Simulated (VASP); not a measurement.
# V3Ru (Fm-3m) in VASP: further runs

Runs on V3Ru. Level: PBEsol. Tasks: single point, relaxation of cell and atoms.

Program: VASP 6.6.1. These are calculated values, not measurements. Logs are shortened: lines on timing, memory, paths and dates and some standing lists are left out, and cuts for length are marked.

## (1) Starting point

Symmetry: Fm-3m, No. 225, cubic system. Conventional cell: a = 5.908 Å, b = 5.908 Å, c = 5.908 Å, α = 90.00°, β = 90.00°, γ = 90.00°. Around V (site symmetry -43m) lie 4 V at 2.56 Å and 4 Ru at 2.56 Å. V (site symmetry m-3m) has 8 V at 2.56 Å as nearest neighbours. Ru (site symmetry m-3m) is surrounded by 8 V at 2.56 Å.

The cell comes from a database or a generator and needn't be the stable form of this composition.

## (2) Single point, PBEsol

File INCAR:

```
  ALGO = Normal
  EDIFF = 1E-7
  ENCUT = 520
  GGA = PS
  ISIF = 2
  ISMEAR = 0
  LASPH = True
  LCHARG = False
  LREAL = False
  LWAVE = False
  NBANDS = 34
  NELM = 100
  PREC = Accurate
  SIGMA = 0.1
```

File KPOINTS:

```
k-points
0
Gamma
  12 12 12
```

File POSCAR:

```
V3Ru
1.0
    0.0000000000      2.9541298758      2.9541298758
    2.9541298758      0.0000000000      2.9541298758
    2.9541298758      2.9541298758      0.0000000000
V Ru
3 1
Direct
    0.2500000000      0.2500000000      0.2500000000
    0.7500000000      0.7500000000      0.7500000000
    0.5000000000      0.5000000000      0.5000000000
    0.0000000000      0.0000000000      0.0000000000
```

Potentials or basis: VASP PAW PBE potentials, release 64 (V_sv, Ru_pv).

Started as:

```
$ cat potpaw_PBE.64/V_sv/POTCAR potpaw_PBE.64/Ru_pv/POTCAR > POTCAR
$ mpirun -np 1 vasp_std > vasp.out
```

OUTCAR:

```text
EDIFF = 1E-7
   ENCUT = 520
   GGA = PS
   ISIF = 2
   ISMEAR = 0
   LASPH = True
   LREAL = False
   NELM = 100
   PREC = Accurate

 ion  position               nearest neighbor table
   1  0.250  0.250  0.250-   4 2.56   4 2.56   4 2.56   3 2.56   4 2.56   3 2.56   3 2.56   3 2.56

   2  0.750  0.750  0.750-   3 2.56   3 2.56   3 2.56   3 2.56   4 2.56   4 2.56   4 2.56   4 2.56

   3  0.500  0.500  0.500-   1 2.56   1 2.56   1 2.56   1 2.56   2 2.56   2 2.56   2 2.56   2 2.56
                             4 2.95   4 2.95   4 2.95   4 2.95   4 2.95   4 2.95
   4  0.000  0.000  0.000-   2 2.56   2 2.56   2 2.56   1 2.56   2 2.56   1 2.56   1 2.56   1 2.56
                             3 2.95   3 2.95   3 2.95   3 2.95   3 2.95   3 2.95

  LATTYP: Found a face centered cubic cell.
 ALAT       =     5.9082597516

  Lattice vectors:

 A1 = (   0.0000000000,   2.9541298758,   2.9541298758)
 A2 = (   2.9541298758,   0.0000000000,   2.9541298758)
 A3 = (   2.9541298758,   2.9541298758,   0.0000000000)

Analysis of symmetry for initial positions (statically):
=====================================================================
 Subroutine PRICEL returns:
 Original cell was already a primitive cell.

 Routine SETGRP: Setting up the symmetry group for a
 face centered cubic supercell.

 Subroutine GETGRP returns: Found 48 space group operations
 (whereof 48 operations were pure point group operations)
 out of a pool of 48 trial point group operations.

The static configuration has the point symmetry O_h .

Analysis of symmetry for dynamics (positions and initial velocities):
=====================================================================
 Subroutine PRICEL returns:
 Original cell was already a primitive cell.

 Routine SETGRP: Setting up the symmetry group for a
 face centered cubic supercell.

 Subroutine GETGRP returns: Found 48 space group operations
 (whereof 48 operations were pure point group operations)
 out of a pool of 48 trial point group operations.

The dynamic configuration has the point symmetry O_h .

 Subroutine INISYM returns: Found 48 space group operations
 (whereof 48 operations are pure point group operations),
 and found     1 'primitive' translations

----------------------------------------------------------------------------------------

                                     Primitive cell

  volume of cell :      51.5607

  direct lattice vectors                    reciprocal lattice vectors
     0.000000000  2.954129876  2.954129876    -0.169254576  0.169254576  0.169254576
     2.954129876  0.000000000  2.954129876     0.169254576 -0.169254576  0.169254576
     2.954129876  2.954129876  0.000000000     0.169254576  0.169254576 -0.169254576

  length of vectors
     4.177770535  4.177770535  4.177770535     0.293157525  0.293157525  0.293157525

  position of ions in fractional coordinates (direct lattice)
     0.250000000  0.250000000  0.250000000
     0.750000000  0.750000000  0.750000000
     0.500000000  0.500000000  0.500000000
     0.000000000  0.000000000  0.000000000

  ion indices of the primitive-cell ions
   primitive index   ion index
                 1           1
                 2           2
                 3           3
                 4           4

----------------------------------------------------------------------------------------

 KPOINTS: k-points

Automatic generation of k-mesh.
 Grid dimensions read from file:
 generate k-points for:   12   12   12

 Generating k-lattice:

  Cartesian coordinates                     Fractional coordinates (reciprocal lattice)
    -0.014104548  0.014104548  0.014104548     0.083333333  0.000000000  0.000000000
     0.014104548 -0.014104548  0.014104548     0.000000000  0.083333333  0.000000000
     0.014104548  0.014104548 -0.014104548     0.000000000  0.000000000  0.083333333

  Length of vectors
     0.024429794  0.024429794  0.024429794

  Shift w.r.t. Gamma in fractional coordinates (k-lattice)
     0.000000000  0.000000000  0.000000000

 Subroutine IBZKPT returns following result:
 ===========================================

 Found     72 irreducible k-points:

 Following reciprocal coordinates:
            Coordinates               Weight
  0.000000  0.000000  0.000000      1.000000
  0.083333  0.000000  0.000000      8.000000
  0.166667  0.000000  0.000000      8.000000
  0.250000  0.000000  0.000000      8.000000
  0.333333  0.000000  0.000000      8.000000
  0.416667  0.000000  0.000000      8.000000
[... 16 lines left out ...]
  0.500000  0.166667  0.000000     24.000000
 -0.416667  0.166667  0.000000     24.000000
 [... further k-points ...]
   k-points           NKPTS =     72   k-points in BZ     NKDIM =     72   number of bands    NBANDS=     34
   number of dos      NEDOS =    301   number of ions     NIONS =      4
   total plane-waves  NPLWV =  32768
   dimension x,y,z NGX =    32 NGY =   32 NGZ =   32
   dimension x,y,z NGXF=    64 NGYF=   64 NGZF=   64
   ions per type =               3   1
   NGX,Y,Z   is equivalent  to a cutoff of  12.73, 12.73, 12.73 a.u.
   NGXF,Y,Z  is equivalent  to a cutoff of  25.47, 25.47, 25.47 a.u.
 SYSTEM =  unknown system
   PREC   = accura    normal or accurate (medium, high low for compatibility)
   ISTART =      0    job   : 0-new  1-cont  2-samecut
   ICHARG =      2    charge: 1-file 2-atom 10-const
   ISPIN  =      1    spin polarized calculation?
   LNONCOLLINEAR =      F non collinear calculations
   LSORBIT =      F    spin-orbit coupling
   LASPH  =      T    aspherical Exc in radial PAW
   ENCUT  =  520.0 eV  38.22 Ry    6.18 a.u.   7.77  7.77  7.77*2*pi/ulx,y,z
   NELM   =    100;   NELMIN=  2; NELMDL= -5     # of ELM steps
   EDIFF  = 0.1E-06   stopping-criterion for ELM
   LREAL  =      F    real-space projection
   EDIFFG = 0.1E-05   stopping-criterion for IOM
   NSW    =      0    number of steps for IOM
   IBRION =     -1    ionic relax: 0-MD 1-quasi-New 2-CG
   NFREE  =      0    steps in history (QN), initial steepest desc. (CG)
   ISIF   =      2    stress and relaxation
   ISYM   =      2    0-nonsym 1-usesym 2-fastsym
   POTIM  = 0.5000    time-step for ionic-motion
   TEBEG  =    0.0;   TEEND  =   0.0 temperature during run
   PSTRESS=    0.0 pullay stress
   NELECT =      53.0000    total number of electrons
   NUPDOWN=      -1.0000    fix difference up-down
   EMIN   =  10.00;   EMAX   =-10.00  energy-range for DOS
   EFERMI =   0.00;   METHOD = LEGACY
   ISMEAR =     0;   SIGMA  =   0.10  broadening in eV -4-tet -1-fermi 0-gaus
   EFERMI_NEDOS =   21; number of points for ismear=-14 and -15
   IALGO  =     38    algorithm
   IMIX   =      4    mixing-type and parameters
     AMIX     =   0.40;   BMIX     =  1.00
     AMIX_MAG =   1.60;   BMIX_MAG =  1.00
  volume/ion in A,a.u.               =      12.89        86.99
  Fermi-wavevector in a.u.,A,eV,Ry     =   1.652192  3.122190 37.140350  2.729739
  Thomas-Fermi vector in A             =   2.740843
   LORBIT       =      0    0 simple, 1 ext, 2 COOP (PROOUT), +10 PAW based schemes
   GGA     = PS    functional components
   LHFCALC =     F    Hartree Fock is set to
   AEXX    =    0.0000 exact exchange contribution
   IVDW    =     0    specifies the selected vdW correction
   LEPSILON=     F    determine dielectric tensor
   LRPA    =     F    only Hartree local field effects (RPA)
 non-spin polarized calculation
 Gauss-broadening in eV      SIGMA  =   0.10
  energy-cutoff  :      520.00
  volume of cell :       51.56
 maximum number of plane-waves:      1411
   NGX = 15   NGY = 15   NGZ = 15

 number of electron      52.9999971 magnetization

 Free energy of the ion-electron system (eV)
  ---------------------------------------------------
  ext. energy  EPLUGINS =         0.00000000
  ---------------------------------------------------
  free energy    TOTEN  =       -40.21321335 eV

  energy without entropy =      -40.20118048  energy(sigma->0) =      -40.20719691

 E-fermi :  11.2010     XC(G=0): -13.6389

 val. band max:       11.1922066543   @ k =   0.3333   0.0000   0.0000
 cond. band min:      11.2082926204   @ k =  -0.4167   0.4167   0.0833
 fundamental gap:      0.0160859661
 Fermi energy:        11.2009938702

 k-point     1 :       0.0000    0.0000    0.0000
  band No.  band energies     occupation
      1     -52.6239      2.00000
      2     -52.5243      2.00000
      3     -52.1043      2.00000
      4     -31.6870      2.00000
      5     -31.6870      2.00000
      6     -31.6870      2.00000
[... 26 lines left out ...]
     33      13.6939      0.00000
     34      14.5653      0.00000

 k-point     2 :       0.0833    0.0000    0.0000
  band No.  band energies     occupation
      1     -52.6211      2.00000
      2     -52.5253      2.00000
      3     -52.1062      2.00000
      4     -31.6875      2.00000
      5     -31.6875      2.00000
      6     -31.6870      2.00000
[... 26 lines left out ...]
     33      13.6731      0.00000
     34      14.2417      0.00000

 k-point     3 :       0.1667    0.0000    0.0000
  band No.  band energies     occupation
      1     -52.6133      2.00000
      2     -52.5282      2.00000
      3     -52.1116      2.00000
      4     -31.6886      2.00000
      5     -31.6886      2.00000
      6     -31.6870      2.00000
[... 26 lines left out ...]
     33      13.6200      0.00000
     34      13.6200      0.00000
[... 704 lines left out ...]
 k-point    23 :       0.5000    0.1667    0.0000
  band No.  band energies     occupation
      1     -52.5668      2.00000
      2     -52.5501      2.00000
      3     -52.1384      2.00000
      4     -31.6960      2.00000
      5     -31.6932      2.00000
      6     -31.6859      2.00000
[... 26 lines left out ...]
     33      13.4071      0.00000
     34      13.6389      0.00000

 k-point    24 :      -0.4167    0.1667    0.0000
  band No.  band energies     occupation
      1     -52.5635      2.00000
      2     -52.5529      2.00000
      3     -52.1389      2.00000
      4     -31.6951      2.00000
      5     -31.6925      2.00000
      6     -31.6875      2.00000
[... 26 lines left out ...]
     33      13.5027      0.00000
     34      13.6975      0.00000

 [... further k-points ...]

------------------------ aborting loop because EDIFF is reached ----------------------------------------

  FORCE on cell =-STRESS in cart. coord.  units (eV):
  Direction    XX          YY          ZZ          XY          YZ          ZX
  --------------------------------------------------------------------------------------
  -------------------------------------------------------------------------------------
  Total        0.0612597      0.0612597      0.0612597      0.0000000      0.0000000     -0.0000000
  in kB        1.9035599      1.9035599      1.9035599      0.0000000      0.0000000     -0.0000000
  external PRESSURE =       1.9035599 kB  Pullay stress =       0.0000000 kB

 VOLUME and BASIS-vectors are now :
 -----------------------------------------------------------------------------
  energy-cutoff  :      520.00
  volume of cell :       51.56
      direct lattice vectors                 reciprocal lattice vectors
     0.000000000  2.954129876  2.954129876    -0.169254576  0.169254576  0.169254576
     2.954129876  0.000000000  2.954129876     0.169254576 -0.169254576  0.169254576
     2.954129876  2.954129876  0.000000000     0.169254576  0.169254576 -0.169254576

 POSITION                                       TOTAL-FORCE (eV/Angst)
 -----------------------------------------------------------------------------------
      1.47706      1.47706      1.47706         0.000000      0.000000      0.000000
      4.43119      4.43119      4.43119        -0.000000      0.000000      0.000000
      2.95413      2.95413      2.95413        -0.000000     -0.000000     -0.000000
      0.00000      0.00000      0.00000        -0.000000     -0.000000     -0.000000
 -----------------------------------------------------------------------------------
    total drift:                                0.000000     -0.000000      0.000000

  FREE ENERGIE OF THE ION-ELECTRON SYSTEM (eV)
  ---------------------------------------------------
  free  energy   TOTEN  =       -40.2132133534 eV

  energy  without entropy=      -40.2011804759  energy(sigma->0) =      -40.20719691
```

Run time: 1.8 min. Hardware: 1 thread of Intel Xeon Platinum 8259CL at 2.50GHz (Skylake/Cascade Lake), shared host; peak memory 0.24 GiB.

What came out:

```
Free energy            : -40.2132 eV
Pressure               : 0.2 GPa
Band gap on the k mesh : none (metal or under the smearing width)
```

Levels at points of the mesh, in eV from the Fermi level:
```csv
k point,band 25,band 26,band 27,band 28,band 29,band 30
"(0.00, 0.00, 0.00)",-0.29,-0.29,-0.29,1.21,1.21,2.47
"(0.50, 0.00, 0.00)",-1.26,-1.18,-1.18,1.37,1.37,1.94
"(0.50, 0.50, 0.00)",-0.18,0.37,0.37,0.71,1.45,1.50
```

Caveat: the PAW data sets were made with another functional, which shifts forces and pressure a little.

## (3) Relaxation of cell and atoms, PBEsol

This run uses another cell than the first one, of 13.19 Å³/atom, 1.023 times its volume.

File INCAR:

```
SYSTEM = V3Ru
ALGO = Normal
EDIFF = 1E-6
EDIFFG = -0.005
ENCUT = 600
GGA = PS
IBRION = 2
ISIF = 3
ISMEAR = 0
LASPH = .TRUE.
LCHARG = .FALSE.
LREAL = .FALSE.
LWAVE = .FALSE.
NELM = 100
NSW = 100
PREC = Accurate
SIGMA = 0.1
```

File KPOINTS:

```
k-points
0
G
  12 12 12
  0 0 0
```

File POSCAR:

```
V3Ru
1.0
    0.0000000000      2.9766805900      2.9766805900
    2.9766805900      0.0000000000      2.9766805900
    2.9766805900      2.9766805900      0.0000000000
V Ru
3 1
Direct
    0.2500000000      0.2500000000      0.2500000000
    0.7500000000      0.7500000000      0.7500000000
    0.5000000000      0.5000000000      0.5000000000
    0.0000000000      0.0000000000      0.0000000000
```

Potentials or basis: VASP PAW PBE potentials, release 64 (V_sv, Ru_pv).

Started as:

```
$ cat potpaw_PBE.64/V_sv/POTCAR potpaw_PBE.64/Ru_pv/POTCAR > POTCAR
$ mpirun -np 1 vasp_std > vasp.out
```

It took 6.4 min on 1 thread of Intel Xeon Platinum 8259CL at 2.50GHz (Skylake/Cascade Lake), shared host; peak memory 0.3 GiB.

It converged, with:

```yaml
Free_energy: -40.2145 eV
Relaxed_volume: 12.89 Å³/atom
Relaxed_cell: a = 4.178 Å, b = 4.178 Å, c = 4.178 Å, α = 60.00°, β = 60.00°, γ = 60.00°
Space_group_after_relaxing_to_0.05_Å: Fm-3m (No. 225)
Energy_gained_by_relaxing: 4.8 meV/atom
Ionic_steps: 4
Pressure_after_relaxing: 0.0 GPa
Band_gap_on_the_k_mesh: none (metal or under the smearing width)
```

Step by step:
```tsv
step	energy change (eV)	largest force (eV/Å)	pressure (GPa)	volume (Å³)
1	0.0000	0.0000	-5.18	52.75
2	0.0459	0.0000	10.70	49.56
3	-0.0193	0.0000	-0.09	51.60
4	-0.0193	0.0000	0.02	51.58
```

Final structure:
```
V Ru
1.0
     0.00000    2.95442    2.95442
     2.95442    0.00000    2.95442
     2.95442    2.95442    0.00000
V Ru
3 1
Direct
  0.25000 0.25000 0.25000
  0.75000 0.75000 0.75000
  0.50000 0.50000 0.50000
  0.00000 0.00000 0.00000
```

Levels at points of the mesh, in eV from the Fermi level:
| k point | band 25 | band 26 | band 27 | band 28 | band 29 | band 30 |
| --- | --- | --- | --- | --- | --- | --- |
| (0.00, 0.00, 0.00) | -0.29 | -0.29 | -0.29 | 1.21 | 1.21 | 2.49 |
| (0.50, 0.00, 0.00) | -1.26 | -1.18 | -1.18 | 1.37 | 1.37 | 1.94 |
| (0.50, 0.50, 0.00) | -0.18 | 0.37 | 0.37 | 0.71 | 1.45 | 1.50 |

Caveat: the PAW data sets were made with another functional, which shifts forces and pressure a little.

## (4) Single point, PBEsol

File INCAR:

```
PREC = Accurate ; ENCUT = 520
EDIFF = 1E-7 ; ISMEAR = 0
SIGMA = 0.15 ; LREAL = False
LASPH = True ; NELM = 100
ALGO = Normal ; ISIF = 2
LWAVE = False ; LCHARG = False
GGA = PS ; NBANDS = 34
```

File KPOINTS:

```
regular mesh
0
Gamma
  14 14 14
```

File POSCAR:

```
V3Ru
1.0
    0.0000000000      2.9541298758      2.9541298758
    2.9541298758      0.0000000000      2.9541298758
    2.9541298758      2.9541298758      0.0000000000
V Ru
3 1
Direct
    0.2500000000      0.2500000000      0.2500000000
    0.7500000000      0.7500000000      0.7500000000
    0.5000000000      0.5000000000      0.5000000000
    0.0000000000      0.0000000000      0.0000000000
```

Started as:

```
$ cat potpaw_PBE.64/V_sv/POTCAR potpaw_PBE.64/Ru_pv/POTCAR > POTCAR
$ mpirun -np 1 vasp_std > vasp.out
```

Run time: 2.4 min. Hardware: 1 thread of Intel Xeon Platinum 8259CL at 2.50GHz (Skylake/Cascade Lake), shared host; peak memory 0.29 GiB.

The run converged. Its results:

```
Free energy            : -40.2219 eV
Pressure               : 0.2 GPa
Band gap on the k mesh : none (metal or under the smearing width)
```

Levels at points of the mesh, in eV from the Fermi level:
```
           k point  band 24  band 25  band 26  band 27  band 28  band 29  band 30  band 31
(0.00, 0.00, 0.00)    -1.58    -0.30    -0.30    -0.30     1.20     1.20     2.46     2.46
(0.50, 0.00, 0.00)    -1.87    -1.27    -1.19    -1.19     1.36     1.36     1.93     1.93
(0.50, 0.50, 0.00)    -0.19    -0.19     0.36     0.36     0.70     1.45     1.49     1.49
```

Caveat: the PAW data sets were made with another functional, which shifts forces and pressure a little.

(Part 1 of 2 ends here.)
